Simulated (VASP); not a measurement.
# SrCo2As2: how cutoff and mesh change the relaxed cell

How far does the relaxed cell of SrCo2As2 depend on cutoff and k mesh? The starting structure is a computed structure from the Materials Project. The first relaxation on each setting starts from this cell expanded by 3 % in volume.

Method: Kohn-Sham DFT with plane waves and PAW; PBEsol, in VASP 6.6.1.

## Step 1: The structure

Symmetry: I4/mmm, No. 139, tetragonal system. Conventional cell: a = 3.982 Å, b = 3.982 Å, c = 11.449 Å, α = 90.00°, β = 90.00°, γ = 90.00°. Sr has 8 As at 3.29 Å and 8 Co at 3.49 Å nearest. Nearest to As lie 4 Co at 2.30 Å and 4 Sr at 3.29 Å. Nearest to Co lie 4 As at 2.30 Å and 4 Co at 2.82 Å and 4 Sr at 3.49 Å. Farther neighbours are not listed.

Structure file:

```cif
data_structure
_symmetry_space_group_name_H-M 'P 1'
_symmetry_Int_Tables_number 1
_cell_length_a 3.9815
_cell_length_b 3.9815
_cell_length_c 6.3792
_cell_angle_alpha 108.184
_cell_angle_beta 108.184
_cell_angle_gamma 90.000
_cell_volume 90.75
loop_
_atom_site_label
_atom_site_type_symbol
_atom_site_fract_x
_atom_site_fract_y
_atom_site_fract_z
_atom_site_occupancy
Sr1 Sr 0.00000 0.00000 0.00000 1
As2 As 0.35135 0.35135 0.70271 1
As3 As 0.64865 0.64865 0.29729 1
Co4 Co 0.25000 0.75000 0.50000 1
Co5 Co 0.75000 0.25000 0.50000 1
```

## Step 2: Reference relaxation

This run starts from the cell of an earlier relaxation, which isn't shown; the restart sets up the plane waves anew.

Contents of INCAR:

```
SYSTEM = SrCo2As2
PREC = Accurate
ENCUT = 450
EDIFF = 1E-06
NELM = 100
ISMEAR = 1
SIGMA = 0.15
LREAL = .FALSE.
ALGO = Normal
GGA = PS
NBANDS = 30
ISPIN = 2
MAGMOM = 0 0 0 2 2
LASPH = .TRUE.
LMAXMIX = 4
LORBIT = 11
LWAVE = .FALSE.
LCHARG = .FALSE.
KPAR = 8
IBRION = 2
NSW = 50
ISIF = 3
EDIFFG = -0.006
```

Contents of POSCAR:

```
SrCo2As2
1.0
   -3.9109933246      0.0000000000      0.0000000000
    0.0000000000      3.9109933246      0.0000000000
    1.9554966623     -1.9554966623     -5.7127026736
Sr As Co
1 2 2
Direct
    0.0000000000      0.0000000000      0.0000000000
    0.3557362197      0.3557362197      0.7114724395
    0.6442637803      0.6442637803      0.2885275605
    0.2500000000      0.7500000000      0.5000000000
    0.7500000000      0.2500000000      0.5000000000
```

Contents of KPOINTS:

```
Automatic mesh
0
Gamma
8 8 8
0 0 0
```

PAW data sets: Sr_sv, As and Co (PBE family, release 64).

Run with:

```bash
> mpirun -np 8 vasp_std
```

Log:

```text
[banner, memory and clock lines left out]
running    8 mpi-ranks, on    1 nodes
 distrk:  each k-point on    1 cores,    8 groups
 distr:  one band on    1 cores,    1 groups

 POSCAR found type information on POSCAR SrAsCo
 POSCAR found :  3 types and       5 ions
|                                                                             |
|           W    W    AA    RRRRR   N    N  II  N    N   GGGG   !!!           |
|           W    W   A  A   R    R  NN   N  II  NN   N  G    G  !!!           |
|           W    W  A    A  R    R  N N  N  II  N N  N  G       !!!           |
|           W WW W  AAAAAA  RRRRR   N  N N  II  N  N N  G  GGG   !            |
|           WW  WW  A    A  R   R   N   NN  II  N   NN  G    G                |
|           W    W  A    A  R    R  N    N  II  N    N   GGGG   !!!           |
|                                                                             |
|     For optimal performance we recommend to set                             |
|       NCORE = 2 up to number-of-cores-per-socket                            |
|     NCORE specifies how many cores store one orbital (NPAR=cpu/NCORE).      |
|     This setting can greatly improve the performance of VASP for DFT.       |
|     The default, NCORE=1 might be grossly inefficient on modern             |
|     multi-core architectures or massively parallel machines. Do your        |
|     Unfortunately you need to use the default for GW and RPA                |
|     calculations (for HF NCORE is supported but not extensively tested      |
|     yet).                                                                   |
|                                                                             |

|                                                                             |
|               ----> ADVICE to this user running VASP <----                  |
|                                                                             |
|     You enforced a specific xc type in the INCAR file but a different       |
|     [... a line on the potential file left out ...]
|     I HOPE YOU KNOW WHAT YOU ARE DOING!                                     |
|                                                                             |

 LDA part: xc-table for (Slater+PW92), standard interpolation
 POSCAR, INCAR and KPOINTS ok, starting setup
 FFT: planning ... GRIDC
 FFT: planning ... GRID_SOFT
 FFT: planning ... GRID
 WAVECAR not read
 entering main loop
       N       E                     dE             d eps       ncg     rms          rms(c)
DAV:   1     0.255907990078E+03    0.25591E+03   -0.15228E+04  7080   0.119E+03
DAV:   2    -0.131772164380E+02   -0.26909E+03   -0.25472E+03  7236   0.289E+02
DAV:   3    -0.327367083802E+02   -0.19559E+02   -0.18968E+02  8662   0.882E+01
DAV:   4    -0.334935060118E+02   -0.75680E+00   -0.75102E+00 11514   0.152E+01
DAV:   5    -0.335093701972E+02   -0.15864E-01   -0.15854E-01  9070   0.182E+00    0.294E+01
DAV:   6    -0.444241191366E+02   -0.10915E+02   -0.70972E+01  8614   0.107E+02    0.341E+01
DAV:   7    -0.305504961145E+02    0.13874E+02   -0.36041E+01  8930   0.862E+01    0.866E+00
DAV:   8    -0.309296311956E+02   -0.37914E+00   -0.36402E+00  9172   0.101E+01    0.694E+00
DAV:   9    -0.307496923284E+02    0.17994E+00   -0.55015E-01 10242   0.847E+00    0.305E+00
DAV:  10    -0.307579352551E+02   -0.82429E-02   -0.39576E-02  9798   0.124E+00    0.192E+00
DAV:  11    -0.307726251139E+02   -0.14690E-01   -0.35018E-02  9534   0.174E+00    0.494E-01
DAV:  12    -0.307725096991E+02    0.11541E-03   -0.51710E-03 10018   0.669E-01    0.253E-01
DAV:  13    -0.307724473523E+02    0.62347E-04   -0.42921E-04  8918   0.120E-01    0.109E-01
DAV:  14    -0.307724406334E+02    0.67189E-05   -0.89754E-05 10754   0.818E-02    0.492E-02
DAV:  15    -0.307724465281E+02   -0.58947E-05   -0.34672E-05 10140   0.420E-02    0.199E-02
DAV:  16    -0.307724471484E+02   -0.62027E-06   -0.72189E-06  9852   0.168E-02
   1 F= -.30772447E+02 E0= -.30773272E+02  d E =-.307724E+02  mag=     0.9953
 curvature:   0.00 expect dE= 0.000E+00 dE for cont linesearch  0.000E+00
 trial: gam= 0.00000 g(F)=  0.199E-05 g(S)=  0.115E-04 ort = 0.000E+00 (trialstep = 0.100E+01)
 search vector abs. value=  0.135E-04
 reached required accuracy - stopping structural energy minimisation
```

Run time: 34 s. Hardware: 8 MPI ranks of Intel Xeon 6975P-C (Granite Rapids), shared host; peak memory 3 GiB; 4.4 min of CPU time.

The logs omit lines about the potential files and the build; timing stands in the text.

From OUTCAR (step 2):

```text
ion  position               nearest neighbor table
   1  0.000  0.000  0.000-   2 3.22   3 3.22   3 3.22   3 3.22   2 3.22   2 3.22   3 3.22   2 3.22
                             5 3.46   4 3.46   5 3.46   5 3.46   5 3.46   4 3.46   4 3.46   4 3.46
   2  0.356  0.356  0.711-   4 2.30   5 2.30   4 2.30   5 2.30   1 3.22   1 3.22   1 3.22   1 3.22

  LATTYP: Found a body centered tetragonal cell.
 ALAT       =     3.9109933246
 C/A-ratio  =     2.9213563918

 Subroutine GETGRP returns: Found 16 space group operations
 (whereof 16 operations were pure point group operations)

The static configuration has the point symmetry D_4h.

 Found     59 irreducible k-points:

   k-points           NKPTS =     59   k-points in BZ     NKDIM =     59   number of bands    NBANDS=     30

   dimension x,y,z NGX =    28 NGY =   28 NGZ =   48
   dimension x,y,z NGXF=    56 NGYF=   56 NGZF=   96

   ENCUT  =  450.0 eV  33.07 Ry    5.75 a.u.   6.76  6.76 10.98*2*pi/ulx,y,z

   NELECT =      38.0000    total number of electrons

 k-points in reciprocal lattice and weights: Automatic mesh
   0.00000000  0.00000000  0.00000000       0.002
   0.12500000  0.00000000  0.00000000       0.016
   0.25000000  0.00000000  0.00000000       0.016
   0.37500000  0.00000000 -0.00000000       0.016
   0.50000000  0.00000000  0.00000000       0.008
   0.12500000  0.12500000  0.00000000       0.016
   0.25000000  0.12500000  0.00000000       0.031
   0.37500000  0.12500000  0.00000000       0.031
   0.50000000  0.12500000  0.00000000       0.031
[...]
0.12500000  0.12500000  0.37500000       0.008
   0.00000000  0.00000000  0.50000000       0.002

 average (electrostatic) potential at core
       1 -34.3940       2 -47.9120       3 -47.9120       4 -81.6130       5 -81.6130

 E-fermi :   6.5535

 spin component 1
 k-point     1 :       0.0000    0.0000    0.0000
  band No.  band energies     occupation
    ...
     15       5.1323      1.00000
     16       5.5292      1.00000
     17       5.7257      1.00000
     18       5.7257      1.00000
     19       5.8955      1.00000
     20       7.1791     -0.00000
     21       8.5696     -0.00000
     22       8.5696     -0.00000
     23       9.4247     -0.00000
     24      10.0371      0.00000
    ...

 k-point     2 :       0.1250    0.0000    0.0000
  band No.  band energies     occupation
    ...
     15       5.1589      1.00000
     16       5.4487      1.00000
     17       5.4976      1.00000
     18       5.5745      1.00000
     19       6.1792      1.00118
     20       6.9114     -0.00190
     21       8.3296     -0.00000
     22       8.4769     -0.00000
     23       9.6532      0.00000
     24      10.2920      0.00000
    ...

 k-point     3 :       0.2500    0.0000    0.0000
  band No.  band energies     occupation
    ...
     15       5.1655      1.00000
     16       5.1902      1.00000
     17       5.2244      1.00000
     18       5.4008      1.00000
     19       6.4851      0.84511
     20       6.6291      0.12759
     21       7.9281     -0.00000
     22       8.8185     -0.00000
     23       9.2488     -0.00000
     24      10.4186      0.00000
    ...

 k-point     4 :       0.3750    0.0000   -0.0000
  band No.  band energies     occupation
    ...
     15       4.8347      1.00000
     16       4.9261      1.00000
     17       5.0670      1.00000
     18       5.3192      1.00000
     19       6.5449      0.54843
     20       6.9843     -0.00019
     21       7.8557     -0.00000
     22       8.0853     -0.00000
     23       9.7452      0.00000
     24      10.0808      0.00000
    ...

 k-point     5 :       0.5000    0.0000    0.0000
  band No.  band energies     occupation
    ...
     14       4.4732      1.00000
     15       4.7209      1.00000
     16       4.7360      1.00000
     17       5.0256      1.00000
     18       5.2484      1.00000
     19       7.0248     -0.00004
     20       7.0884     -0.00000
     21       7.2585     -0.00000
     22       8.0768     -0.00000
     23       9.6369      0.00000
    ...

 k-point     6 :       0.1250    0.1250    0.0000
  band No.  band energies     occupation
    ...
     15       5.1578      1.00000
     16       5.3781      1.00000
     17       5.3866      1.00000
     18       5.5569      1.00000
     19       6.1856      1.00143
     20       6.9283     -0.00117
     21       7.6161     -0.00000
     22       9.2137     -0.00000
     23       9.2808     -0.00000
     24      10.3728      0.00000
    ...

  Total        0.0212161      0.0212161      0.0171760      0.0000000      0.0000000      0.0000000
  in kB        0.3890094      0.3890094      0.3149317      0.0000000      0.0000000      0.0000000
  external PRESSURE =       0.3643168 kB  Pullay stress =       0.0000000 kB

  energy-cutoff  :      450.00
  volume of cell :       87.38
      direct lattice vectors                 reciprocal lattice vectors
    -3.910993325  0.000000000  0.000000000    -0.255689518  0.000000000 -0.087524247
     0.000000000  3.910993325  0.000000000     0.000000000  0.255689518 -0.087524247
     1.955496662 -1.955496662 -5.712702674     0.000000000  0.000000000 -0.175048494

 POSITION                                       TOTAL-FORCE (eV/Angst)
 -----------------------------------------------------------------------------------
      0.00000      0.00000      0.00000         0.000000     -0.000000      0.000000
      0.00000     -0.00000     -4.06443        -0.000000      0.000000     -0.004538
     -1.95550      1.95550     -1.64827         0.000000     -0.000000      0.004538
      0.00000      1.95550     -2.85635        -0.000000      0.000000      0.000000
     -1.95550      0.00000     -2.85635         0.000000     -0.000000      0.000000
 -----------------------------------------------------------------------------------
    total drift:                               -0.000000      0.000000     -0.000000

  FREE ENERGIE OF THE ION-ELECTRON SYSTEM (eV)
  ---------------------------------------------------
  free  energy   TOTEN  =       -30.7724471484 eV

  energy  without entropy=      -30.7749224436  energy(sigma->0) =      -30.77327225

 reached required accuracy - stopping structural energy minimisation

 total charge
# of ion       s       p       d       tot
------------------------------------------
    1        2.008   5.748   0.261   8.018
    2        1.213   1.577   0.088   2.878
    3        1.213   1.577   0.088   2.878
    4        0.427   0.503   7.486   8.416
    5        0.427   0.503   7.486   8.416
--------------------------------------------------
tot          5.289   9.908  15.409  30.606

 magnetization (x)
# of ion       s       p       d       tot
------------------------------------------
    1        0.001   0.002   0.009   0.012
    2        0.001   0.002  -0.001   0.002
    3        0.001   0.002  -0.001   0.002
    4        0.008  -0.000   0.469   0.477
    5        0.008  -0.000   0.469   0.477
--------------------------------------------------
tot          0.020   0.004   0.943   0.968

[... 6 further parts left out ...]
```

CONTCAR:

```
SrCo2As2
   1.00000000000000
    -3.9109933246000002    0.0000000000000000    0.0000000000000000
     0.0000000000000000    3.9109933246000002    0.0000000000000000
     1.9554966623000001   -1.9554966623000001   -5.7127026735999999
  Sr              As              Co
     1     2     2
Direct
     0.0000000000000000    0.0000000000000000    0.0000000000000000
     0.3557362196999989    0.3557362196999989    0.7114724394999996
     0.6442637803000011    0.6442637803000011    0.2885275605000004
     0.2500000000000000    0.7500000000000000    0.5000000000000000
     0.7500000000000000    0.2500000000000000    0.5000000000000000
```

The PAW data sets were made with PBE, which is usual practice but a small mismatch for other functionals. The run keeps the 16 symmetry operations of its start, so it cannot find a distortion of lower symmetry.

The reference relaxation ends at 17.476 Å³ an atom.

## Step 3: Relaxation with a cutoff of 270 eV

Against step 2 the input has ENCUT = 270. This run starts from the cell of an earlier relaxation, which isn't shown; the restart sets up the plane waves anew.

Edit INCAR of step 2 so:

```diff
@@ -2,3 +2,3 @@
 PREC = Accurate
-ENCUT = 450
+ENCUT = 270
 EDIFF = 1E-06
```

Contents of POSCAR:

```
SrCo2As2
1.0
   -3.9135608345      0.0000000000      0.0000000000
    0.0000000000      3.9135608345      0.0000000000
    1.9567804172     -1.9567804172     -5.6843846839
Sr As Co
1 2 2
Direct
    0.0000000000      0.0000000000      0.0000000000
    0.3560115836      0.3560115836      0.7120231672
    0.6439884164      0.6439884164      0.2879768328
    0.2500000000      0.7500000000      0.5000000000
    0.7500000000      0.2500000000      0.5000000000
```

KPOINTS is that of step 2.

Run with:

```bash
> mpirun -np 8 vasp_std
```

Log:

```text
[banner, memory and clock lines left out]
running    8 mpi-ranks, on    1 nodes
[...]
[... a notice as in an earlier step ...]

 [... a notice as in an earlier step ...]

 LDA part: xc-table for (Slater+PW92), standard interpolation
 POSCAR, INCAR and KPOINTS ok, starting setup
[...]
entering main loop
       N       E                     dE             d eps       ncg     rms          rms(c)
DAV:   1     0.176680935226E+03    0.17668E+03   -0.10961E+04  7080   0.779E+02
DAV:   2    -0.216335641159E+02   -0.19831E+03   -0.18770E+03  7560   0.226E+02
DAV:   3    -0.331190856466E+02   -0.11486E+02   -0.11231E+02  8726   0.600E+01
DAV:   4    -0.335092278486E+02   -0.39014E+00   -0.38855E+00 11544   0.102E+01
[...]
DAV:  14    -0.307772887882E+02   -0.57156E-05   -0.80599E-05 10358   0.735E-02    0.466E-02
DAV:  15    -0.307772976614E+02   -0.88732E-05   -0.32759E-05  9802   0.375E-02    0.197E-02
DAV:  16    -0.307772982961E+02   -0.63470E-06   -0.69069E-06  9684   0.153E-02
   1 F= -.30777298E+02 E0= -.30777993E+02  d E =-.307773E+02  mag=     0.9977
[... from here on, the cycles between the ionic steps are left out ...]
   2 F= -.30777308E+02 E0= -.30777978E+02  d E =-.973982E-05  mag=     0.9862
   3 F= -.30777853E+02 E0= -.30778536E+02  d E =-.554468E-03  mag=     0.9921
   4 F= -.30777852E+02 E0= -.30778535E+02  d E =-.554105E-03  mag=     0.9922
   5 F= -.30777708E+02 E0= -.30778397E+02  d E =-.410012E-03  mag=     0.9952
   6 F= -.30777850E+02 E0= -.30778533E+02  d E =-.551883E-03  mag=     0.9927
   7 F= -.30777851E+02 E0= -.30778534E+02  d E =-.553005E-03  mag=     0.9923
   8 F= -.30777948E+02 E0= -.30778627E+02  d E =-.970279E-04  mag=     0.9889
   9 F= -.30777892E+02 E0= -.30778558E+02  d E =-.408742E-04  mag=     0.9780
  10 F= -.30777983E+02 E0= -.30778656E+02  d E =-.132089E-03  mag=     0.9833
[...]
reached required accuracy - stopping structural energy minimisation
```

The job ended after 52 s (8 MPI ranks; peak memory 2.2 GiB).

Parts of OUTCAR (step 3):

```text
  Total        0.0285253      0.0285253      0.0192532      0.0000000     -0.0000000      0.0000000
  in kB        0.5279175      0.5279175      0.3563191      0.0000000     -0.0000000      0.0000000
  external PRESSURE =       0.4707181 kB  Pullay stress =       0.0000000 kB

 POSITION                                       TOTAL-FORCE (eV/Angst)
 -----------------------------------------------------------------------------------
      0.00000     -0.00000     -0.00000        -0.000000      0.000000      0.000000
     -0.00000      0.00000     -4.04455         0.000000     -0.000000      0.001723
     -1.95293      1.95293     -1.63012        -0.000000      0.000000     -0.001723
     -0.00000      1.95293     -2.83734         0.000000     -0.000000     -0.000000
     -1.95293      0.00000     -2.83734        -0.000000     -0.000000      0.000000
 -----------------------------------------------------------------------------------
    total drift:                               -0.000000      0.000000     -0.000000

  FREE ENERGIE OF THE ION-ELECTRON SYSTEM (eV)
  ---------------------------------------------------
  free  energy   TOTEN  =       -30.7779833902 eV

  energy  without entropy=      -30.7800016369  energy(sigma->0) =      -30.77865614

 magnetization (x)
# of ion       s       p       d       tot
------------------------------------------
    1        0.001   0.002   0.009   0.011
    2        0.001   0.002  -0.002   0.002
    3        0.001   0.002  -0.002   0.002
    4        0.008  -0.000   0.465   0.472
    5        0.008  -0.000   0.465   0.472
--------------------------------------------------
tot          0.020   0.004   0.935   0.959

[... 2 parts as in an earlier step ...]

[... 2 further parts left out ...]
[key lines of the parts left out:]
E-fermi :   6.6376
```

Logs of long relaxations may skip ionic steps without a mark.

With a cutoff of 270 eV the cell ends at 17.314 Å³ an atom, -0.93 % from the reference, a by -0.1 % and c by -0.7 %.

[end of part 1 of 2]

[Lines on the potential files, build, host, timing and source positions are cut from VASP's logs without a mark.]

[Logs are printed without paths, hosts, clocks, repeated set-up lines and the standing remarks that a program may print on its own settings, such as how far it seeks lower states.]

[Hosts, paths, dates, database ids (printed as entryN), source tags and the programs' standing remarks are cut or masked in the printed files.]
